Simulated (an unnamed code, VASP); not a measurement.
**InS: VASP beside the unnamed code**

Wanted: the spread between two codes on one cell, functional and k mesh. Of the first pair: The structure shown is the start of the unnamed-code relaxation below; VASP solves that cell, so the two are compared at the walk's first step.

Method: plane waves, with VASP 6.6.1 beside it; revPBE, in the unnamed code.

## Step 1: The starting structure

The cell holds 2 atoms: 1 In and 1 S. Cell: a = 6.653 Å, b = 3.841 Å, c = 25.566 Å, α = 90.0°, β = 90.0°, γ = 30.0°. Vacuum lies along c. The height across the vacuum is the one that the program set for its solve, not the one typed.

## Step 2: unnamed code: relaxation, revPBE

The unnamed code runs on its default PAW (the set named soft_2) files.

The two programs are compared at the cell with which this relaxation starts, whose forces are those of its first step.

File input.yaml:

```yaml
crystal:
  lattice:
    - [6.65335585, 0.0, 0.0]
    - [3.32667793, 1.9206584, 0.0]
    - [0.0, 0.0, 16.93115]
  atoms:
    - { symbol: In, position: [0.0, 0.0, 0.52608124] }
    - { symbol: S, position: [0.66666667, 0.0, 0.47391876] }
  periodic: [true, true, false]
kpoints:
  mp_grid: { grid: [11, 11, 1] }
scf:
  occupations: { method: fermi_dirac, width: 0.05 }
hamiltonian:
  xc: revpbe
output:
  forces: true
  stress: true
relax:
  f_tol: 0.02
  max_steps: 50
  cell: {}
```

Command:

```console
$ dft run input.yaml --threads 1 --pin off --max-ram 4096MiB --backend cpu --events-out ev --progress --plain --runs-dir out
```

Numbers of over 12 decimals in the logs are rounded to 6 here.

The program printed:

```text
Warning: crystal.periodic: the lattice vector that does not repeat stood 0.000° off the slab's normal, 16.931 Å along it as the deck builds it. The run solves the slab on a vector along the normal, 25.566 Å long, with every atom where it was (on the deck's vector they left 16.05 Å outside them, and the widest stretch free of ions among them is 0.88 Å). A fractional position that the run reports is one of the run's ce [...]
crystal.periodic: the lattice vector that does not repeat stood 0.000° off the slab's normal, 16.931 Å along it as the deck builds it. The run solves the slab on a vector along the normal, 25.566 Å long, with every atom where it was (on the deck's vector they left 16.05 Å outside them, and the widest stretch free of ions among them is 0.88 Å). A fractional position that the run reports is one of the run's cell, which [...]
Engine: dft, aarch64-unknown-linux-gnu
Pseudopotentials: kind: paw
Pseudopotential: In, paw, valence charge 13, recommended cutoff 420 eV (normal), In.paw
Pseudopotential: S, paw, valence charge 6, recommended cutoff 420 eV (normal), S.paw
Functional definition: revPBE
  parameter kappa = 1.245
  parameter beta = 0.066725
  exchange = pbe_x(kappa = kappa, mu = beta*pi^2/3)
  correlation = pbe_c(beta = beta)
Crystal: 2 atoms, lattice volume = 326.708 Å³
Basis set: ecut = 420 eV, 6373 PW (Γ), exchange–correlation on 90×54×360 points (8 copies of the dense FFT grid, shifted against one another)
Bands: 14, of which v1, the nominal top of the filled ones, is band 10 counted from 1 (9 counted from 0)
Symmetry: 6 space group operations
Space group: P3m1 (ITA 156), of the structure as read, at distance tolerance 6.9e-5 Å
k-points: 16 of 121 (time reversal used)
Non-local potential: In, projectors of the file, l = 0: 2, l = 1: 2, l = 2: 2, l = 3: 2
Non-local potential: S, projectors of the file, l = 0: 2, l = 1: 2, l = 2: 2
PAW form: soft (Blöchl's): semilocal exchange-correlation on the pseudo side does not see the compensation charge
PAW frozen core: In, regenerated for the run's functional, and the local potential with it (the file was generated under x = pbe(κ = 0.804, μ = 0.219515), c = pbe(β = 0.066725))
PAW frozen core: S, regenerated for the run's functional, and the local potential with it (the file was generated under x = pbe(κ = 0.804, μ = 0.219515), c = pbe(β = 0.066725))
PAW one-centre angular grid: In, 590 points (default); XC on 64 Gauss nodes
PAW one-centre angular grid: S, 110 points (default); XC on 64 Gauss nodes
Initial density: superposition of atomic densities (neutral atoms: chi_scale 0, normalization atom), corrected by the library's trained network
Initial wavefunctions: pseudopotential atomic-orbital guess
Functional: x = revpbe(κ = 1.245, μ = 0.219515), c = pbe(β = 0.066725)
SCF iter   1: F=—  HF=-6507.983615 eV  |F-HF|=—  |Δ(HF+E_count)|=         —  Δρ=2.05e-3  dr2=3.41e-2  ethr=1.77e-3  ⟨swp⟩=9.9  Hψ=1949  notcnv=0
[...]
Crystal: 2 atoms, lattice volume = 382.186 Å³
Basis set: ecut = 420 eV, 7387 PW (Γ), exchange–correlation on 90×54×360 points (8 copies of the dense FFT grid, shifted against one another)
iter 1 solved again at ethr=2.25e-5 eV; its pass at ethr=3.10e-3 eV (dr2=4.27e-3 eV) is discarded
SCF iter   1: F=—  HF=-6508.558476 eV  |F-HF|=—  |Δ(HF+E_count)|=         —  Δρ=9.66e-4  dr2=4.47e-3  ethr=2.25e-5  ⟨swp⟩=2.6  Hψ=2003  notcnv=0
preconditioner: auto → LDOS  [metal: Δε(μ)=0.037 eV  Ē_g=13.955 eV  σ=0.050 eV  W_gap=0.18  n_scr=12 (ndim 8)  ℏωp=8.3 eV  f_vac=0.786  D(μ)=6.95/eV (n_scr^D=32)  β→1.0]
SCF iter   2: F=—  HF=-6508.557529 eV  |F-HF|=—  |Δ(HF+E_count)|=   9.48e-4  Δρ=4.36e-4  dr2=1.71e-3  ethr=2.25e-5  ⟨swp⟩=2.6  Hψ=452  notcnv=0
SCF iter   3: F=—  HF=-6508.557524 eV  |F-HF|=—  |Δ(HF+E_count)|=   5.18e-6  Δρ=2.47e-4  dr2=9.50e-4  ethr=8.99e-6  ⟨swp⟩=2.3  Hψ=452  notcnv=0
SCF iter   4: F=—  HF=-6508.557466 eV  |F-HF|=—  |Δ(HF+E_count)|=   5.76e-5  Δρ=1.65e-4  dr2=5.80e-4  ethr=5.00e-6  ⟨swp⟩=3.0  Hψ=440  notcnv=0
SCF iter   5: F=—  HF=-6508.557424 eV  |F-HF|=—  |Δ(HF+E_count)|=   4.15e-5  Δρ=1.18e-4  dr2=3.53e-4  ethr=3.05e-6  ⟨swp⟩=1.4  Hψ=230  notcnv=0
SCF iter   6: F=—  HF=-6508.557372 eV  |F-HF|=—  |Δ(HF+E_count)|=   5.29e-5  Δρ=6.24e-5  dr2=7.14e-5  ethr=1.86e-6  ⟨swp⟩=2.1  Hψ=274  notcnv=0
SCF iter   7: F=—  HF=-6508.557429 eV  |F-HF|=—  |Δ(HF+E_count)|=   5.74e-5  Δρ=1.75e-5  dr2=5.94e-6  ethr=3.76e-7  ⟨swp⟩=2.0  Hψ=316  notcnv=0
SCF iter   8: F=—  HF=-6508.557430 eV  |F-HF|=—  |Δ(HF+E_count)|=   5.69e-7  Δρ=6.00e-6  dr2=5.76e-7  ethr=3.12e-8  ⟨swp⟩=2.3  Hψ=377  notcnv=0
SCF iter   9: F=-6508.557429 eV  HF=-6508.557429 eV  |F-HF|=1.85e-8  |Δ(HF+E_count)|=   7.13e-8  Δρ=5.09e-6  dr2=1.66e-7  ethr=1.05e-9  ⟨swp⟩=6.1  Hψ=915  notcnv=0
SCF 5 converged in 9 iterations: F = -6508.557429 eV  dr2 = 1.66e-7
relax step   5: F+E_penalty+E_count = -6508.55742941 eV  Δ(F+E_penalty+E_count) = -6.739e-3 eV  max|allowed force component| = 3.028e-3 eV/Å  Δτ_max = 0.0422 Å  P = +0.112 N/m  Ω = 382.186 Å³  energy of the carried Pulay correction = -2.237e-3 eV  fix = [c, alpha, beta]  reactions: c +0.000 N/m  (9 SCF iters, dr2 threshold 2.00e-7 eV, accepted)
[...]
relax step   6: F+E_penalty+E_count = -6508.55818685 eV  Δ(F+E_penalty+E_count) = -7.574e-4 eV  max|allowed force component| = 1.203e-2 eV/Å  Δτ_max = 0.0122 Å  P = +0.019 N/m  Ω = 387.547 Å³  energy of the carried Pulay correction = -2.435e-3 eV  fix = [c, alpha, beta]  reactions: c +0.000 N/m  (9 SCF iters, dr2 threshold 2.65e-8 eV, accepted)
[...]
relax step   7: F+E_penalty+E_count = -6508.55990506 eV  Δ(F+E_penalty+E_count) = -1.718e-3 eV  max|allowed force component| = 1.282e-2 eV/Å  Δτ_max = 0.0000 Å  P = +0.020 N/m  Ω = 387.547 Å³  fix = [c, alpha, beta]  reactions: c +0.000 N/m  stress off target by 2.01e-2 N/m on what of the cell is left free  SCF on the basis re-selected at this cell (its energy is not comparable with the rows above)  (10 SCF iters)
basis re-selected at this cell: Δ(F+E_penalty+E_count) = -1.718e-3 eV, ΔP = +0.001 N/m vs the last step (what re-selecting the basis moved, of the pressure what is left beyond the Pulay correction that the steps carried, after the strain that the cell walked since its last selection, with what the two solves' SCF thresholds leave and, on support functions, any second-order correction that the steps lacked; it is no measure of the basis error at this ecutwfc). The dense FFT grid was sized anew with the basis: this SCF ran on 50×30×180 points, the steps before it on 45×27×180, so part of this shift can come from that change (see relax.cell in the input reference). [rest of the remark cut]
SCF converged after 10 iterations
Free energy (F): -6508.559905 eV
Harris-Foulkes:  -6508.559905 eV  (|F-HF|=1.36e-11)
Internal energy: -6508.508794 eV  (E = F + TS)
E sigma→0 (E₀):  -6508.534350 eV
Entropy (-TS):   -0.051111 eV (-25.555 meV/atom)
Fermi energy:    -4.512765 eV
--- Per-component energies (eV) ---
  E_band       = -277.887317
  E_kinetic    = 345.792556
  E_local      = -13455.308271  (includes V_loc(G=0)·N_el)
  E_nonlocal   = 395.198582
  E_hartree    = 6463.018057
  E_xc         = -311.377113
  E_vxc        = -183.837042  (∫ρ·V_xc dr)
  E_paw        = -4761.964348  (= ΣΔE_a)
  E_vpaw       = -305.769341  (= ΣTr[D̂ρ^β])
  E_aug_tail   = 0.000027  (compensation charges beyond the density's cutoff)
  E_ewald      = 4816.110908
  E_core_change = 0.020807  (= ΣΔE_core)
  E_smearing   = -0.051111  (= −TS)
  E_closure    = 0.000000  (closes the sum)
  Σ components = -6508.559905   (vs F -6508.559905, Δ=0.00e0)
--- Forces (eV/Å), atoms counted from 1 ---
  atom   1  In     0.00000000    -0.00000000    -0.01281524
  atom   2  S     -0.00000000     0.00000000     0.01281545
  max |Σ_I F_I| component: 2.08e-7 eV/Å
--- 2D stress c σ (N/m, compression-positive) ---
        0.020140       0.000000       0.000000
        0.000000       0.020140       0.000000
        0.000000       0.000000       0.000000
  P = ½ c Tr σ = 0.0201 N/m
--- Relaxed structure (6 steps of the walk, 6 accepted, 1 SCFs on fresh bases) ---
  F+E_penalty+E_count = -6508.55990506 eV   max|allowed force component| = 1.282e-2 eV/Å   (the final SCF, on the basis selected at the relaxed cell)
  cell:  # Å, volume = 387.5469 Å³
    - [7.246414, -9.432200199765832e-9, 0]
    - [3.623207, 2.091860, 0]
    - [0, 0, 25.566342]
  atoms:
    - { symbol: In, position: [-3.814916879887671e-17, 0, 0.351070] }
    - { symbol: S, position: [0.666667, 0, 0.311173] }
```

Wall time 1.7 min (1 thread of Arm Neoverse N1, shared host).

Reading the cycles: dr2 is the Hartree energy of the density residual (eV), the measure of convergence; HF is the Harris–Foulkes estimate of the energy, which meets the free energy F at convergence.

## Step 3: VASP: single point, revPBE, start cell, pair 1

The same cell, functional, mesh and smearing now go to VASP, with its own data sets.

Lines of VASP's logs that name or quote its potential files are left out.

File INCAR:

```
SYSTEM = InS
PREC = Accurate
ENCUT = 400
EDIFF = 1E-06
NELM = 120
ISMEAR = -1
SIGMA = 0.05
LREAL = .FALSE.
ALGO = Normal
GGA = RE
NBANDS = 15
LORBIT = 11
LWAVE = .FALSE.
LCHARG = .FALSE.
ISIF = 2
LDIPOL = .TRUE.
IDIPOL = 3
DIPOL = 0.5 0.5 0.331
LVHAR = .TRUE.
LASPH = .TRUE.
GGA_COMPAT = .FALSE.
NELMDL = -8
```

File POSCAR:

```
InS
1.0
    6.6533560000      0.0000000000      0.0000000000
    3.3266780000      1.9206580000      0.0000000000
    0.0000000000      0.0000000000     25.5663420000
In S
1 1
Direct
    0.0000000000      0.0000000000      0.3483939939
    0.6666667168      0.0000000000      0.3138497482
```

File KPOINTS:

```
Automatic mesh
0
Gamma
11 11 1
0 0 0
```

Potentials, in the order of the species: In_d and S (PBE family, release 64).

Command:

```console
$ mpirun -np 1 vasp_std
```

The program printed:

```text
[banner, memory and clock lines left out]
running    1 mpi-ranks, on    1 nodes
 distrk:  each k-point on    1 cores,    1 groups
 distr:  one band on    1 cores,    1 groups

 POSCAR found type information on POSCAR InS
 POSCAR found :  2 types and       2 ions
|                                                                             |
|               ----> ADVICE to this user running VASP <----                  |
|                                                                             |
|     You enforced a specific xc type in the INCAR file but a different       |
|     [... a line on the potential file left out ...]
|     I HOPE YOU KNOW WHAT YOU ARE DOING!                                     |
|                                                                             |

 LDA part: xc-table for (Slater+PW92), standard interpolation
 POSCAR, INCAR and KPOINTS ok, starting setup
 FFT: planning ... GRIDC
 FFT: planning ... GRID_SOFT
 FFT: planning ... GRID
 WAVECAR not read
 entering main loop
       N       E                     dE             d eps       ncg     rms          rms(c)
DAV:   1     0.114777326645E+03    0.11478E+03   -0.63393E+03   568   0.714E+02
DAV:   2     0.806108332418E+01   -0.10672E+03   -0.10476E+03   585   0.215E+02
DAV:   3    -0.577024080784E+01   -0.13831E+02   -0.13710E+02   603   0.808E+01
DAV:   4    -0.618699410015E+01   -0.41675E+00   -0.41373E+00   634   0.180E+01
DAV:   5    -0.619962791023E+01   -0.12634E-01   -0.12631E-01   743   0.274E+00
DAV:   6    -0.620010019251E+01   -0.47228E-03   -0.47225E-03   717   0.433E-01
DAV:   7    -0.620010686239E+01   -0.66699E-05   -0.66700E-05   736   0.550E-02
DAV:   8    -0.620010702660E+01   -0.16422E-06   -0.16422E-06   632   0.853E-03    0.106E+01
DAV:   9    -0.569568302889E+01    0.50442E+00   -0.12008E+00   773   0.176E+01    0.648E+00
DAV:  10    -0.570030043460E+01   -0.46174E-02   -0.48011E-01   648   0.600E+00    0.101E+00
DAV:  11    -0.568803235861E+01    0.12268E-01   -0.85569E-02   733   0.400E+00    0.110E+00
DAV:  12    -0.568879933065E+01   -0.76697E-03   -0.77300E-03   669   0.700E-01    0.297E-01
DAV:  13    -0.568877535051E+01    0.23980E-04   -0.12891E-03   810   0.487E-01    0.183E-01
DAV:  14    -0.568864445860E+01    0.13089E-03   -0.59487E-04   766   0.289E-01    0.730E-02
[...]
DAV:  19    -0.568852451285E+01   -0.59285E-04   -0.18014E-05   599   0.150E-02    0.782E-03
DAV:  20    -0.568855104736E+01   -0.26535E-04   -0.19949E-06   529   0.104E-02    0.485E-03
DAV:  21    -0.568857197160E+01   -0.20924E-04   -0.88868E-07   499   0.402E-03    0.178E-03
DAV:  22    -0.568858163711E+01   -0.96655E-05   -0.25224E-07   520   0.214E-03    0.127E-03
DAV:  23    -0.568859082020E+01   -0.91831E-05   -0.12529E-07   513   0.181E-03    0.720E-04
DAV:  24    -0.568859672262E+01   -0.59024E-05   -0.18392E-07   506   0.217E-03    0.114E-03
DAV:  25    -0.568859938163E+01   -0.26590E-05   -0.70571E-08   499   0.228E-03    0.497E-04
DAV:  26    -0.568859968781E+01   -0.30618E-06   -0.88144E-09   520   0.600E-04
   1 F= -.56885997E+01 E0= -.56663691E+01  d E =-.444611E-01
```

(Continued in part 2 of 2.)

[Lines on the potential files, build, host, timing and source positions are cut from VASP's logs without a mark.]

[Logs are printed without paths, hosts, clocks, repeated set-up lines and the standing remarks that a program may print on its own settings, such as how far it seeks lower states.]

[Hosts, paths, dates, database ids (printed as entryN), source tags and the programs' standing remarks are cut or masked in the printed files.]

[VASP runs that did not converge can be left out without a line of their own.]
